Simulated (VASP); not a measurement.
# CrPbO3 under changes of volume

One of the cells (12.261 Å³/atom); the others are scaled copies at fixed shape and fractional positions:

```
Pb Cr O
1.0
     3.94300    0.00000    0.00000
     0.00000    3.94300    0.00000
     0.00000    0.00000    3.94300
Pb Cr O
1 1 3
Cartesian
  1.9715 1.9715 1.9715
  0.0000 0.0000 0.0000
  1.9715 0.0000 0.0000
  0.0000 1.9715 0.0000
  0.0000 0.0000 1.9715
```

The cell is a database's computed one.

| Item | Value |
| --- | --- |
| Program | VASP 6.6.1 |
| Functional | PBE |
| Potentials or basis | VASP PAW PBE potentials, release 64 (Pb_d, Cr_pv, O) |
| Cutoff | 520 eV |
| k mesh | 7 × 7 × 7 |
| Occupations | fermi-dirac, width 0.05 eV |
| Spin | collinear spin, ferromagnetic start |
| Starting moments | [0.0, 3.0, 0.0, 0.0, 0.0] μB |

| volume (Å³/atom) | energy over the lowest point (meV/atom) | pressure (GPa) |
| --- | --- | --- |
| 11.299 | 8.18 | 6.5 |
| 11.539 | 1.15 | 2.4 |
| 11.780 | 0.00 | -1.3 |
| 12.261 | ? | ? |
| 12.501 | 25.68 | -10.0 |
| 12.741 | 42.22 | -12.4 |

What does the run at 12.261 Å³/atom give?

Energy over the lowest point 12.81 meV/atom; pressure -7.5 GPa.

Worked out: A Birch-Murnaghan fit of order 3 (a polynomial in V^(-2/3)) to the other rows has its minimum at 11.71 Å³/atom with B0 = V·E''(V) = 175 GPa and B' = 4.7. It gives 12.82 meV/atom at 12.261 Å³/atom, against the run's 12.81, and -dE/dV = -7.3 GPa, against -7.5.

Energies are extrapolated to zero smearing.

Caveats: a cell with one magnetic atom can't hold antiferromagnetic order, which such compounds often take.

Run times: 6 timed runs behind this (PBE equation of state; inputs of 5 atoms) took 81 s to 1.7 min of wall time each (median 95 s), on one MPI rank of Intel Xeon Platinum 8375C (Ice Lake). Launch command: `mpirun -np 1 vasp_std > vasp.out`. The hosts were shared, so the times are rough.
